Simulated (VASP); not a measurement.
MoSeS, 6 atoms in the cell. The cell holds a slab with vacuum, 6 atoms: a = 3.250 Å, b = 3.250 Å, c = 22.182 Å, α = 90.00°, β = 90.00°, γ = 120.00°. 

```yaml
Program: VASP 6.6.1
Task: single point
Functional: PBE
Potentials_or_basis: VASP PAW PBE potentials, release 64 (Mo_sv, Se, S)
Cutoff: 520 eV
k_mesh: 8 × 8 × 1
Occupations: gaussian, width 0.1 eV
Spin: no spin polarisation
Dipole_correction: no
Further_INCAR_settings: ALGO = Normal; EDIFF = 1e-07; NBANDS = 35
```

Potentials or basis: VASP PAW PBE potentials, release 64 (Mo_sv, Se, S).

The run is started by

```sh
$ cat potpaw_PBE.64/Mo_sv/POTCAR potpaw_PBE.64/Se/POTCAR potpaw_PBE.64/S/POTCAR > POTCAR
$ mpirun -np 1 vasp_std > vasp.out
```

Hardware: 1 thread of Intel(R) Xeon(R) Platinum 8488C (Sapphire Rapids), with other jobs on the host.

Task: Estimate the wall time of this run.

Result: Run time: 120 s on 1 thread of Intel(R) Xeon(R) Platinum 8488C (Sapphire Rapids), on a shared host, peak memory 0.32 GiB. Counts: scf iterations 24, k points 10.
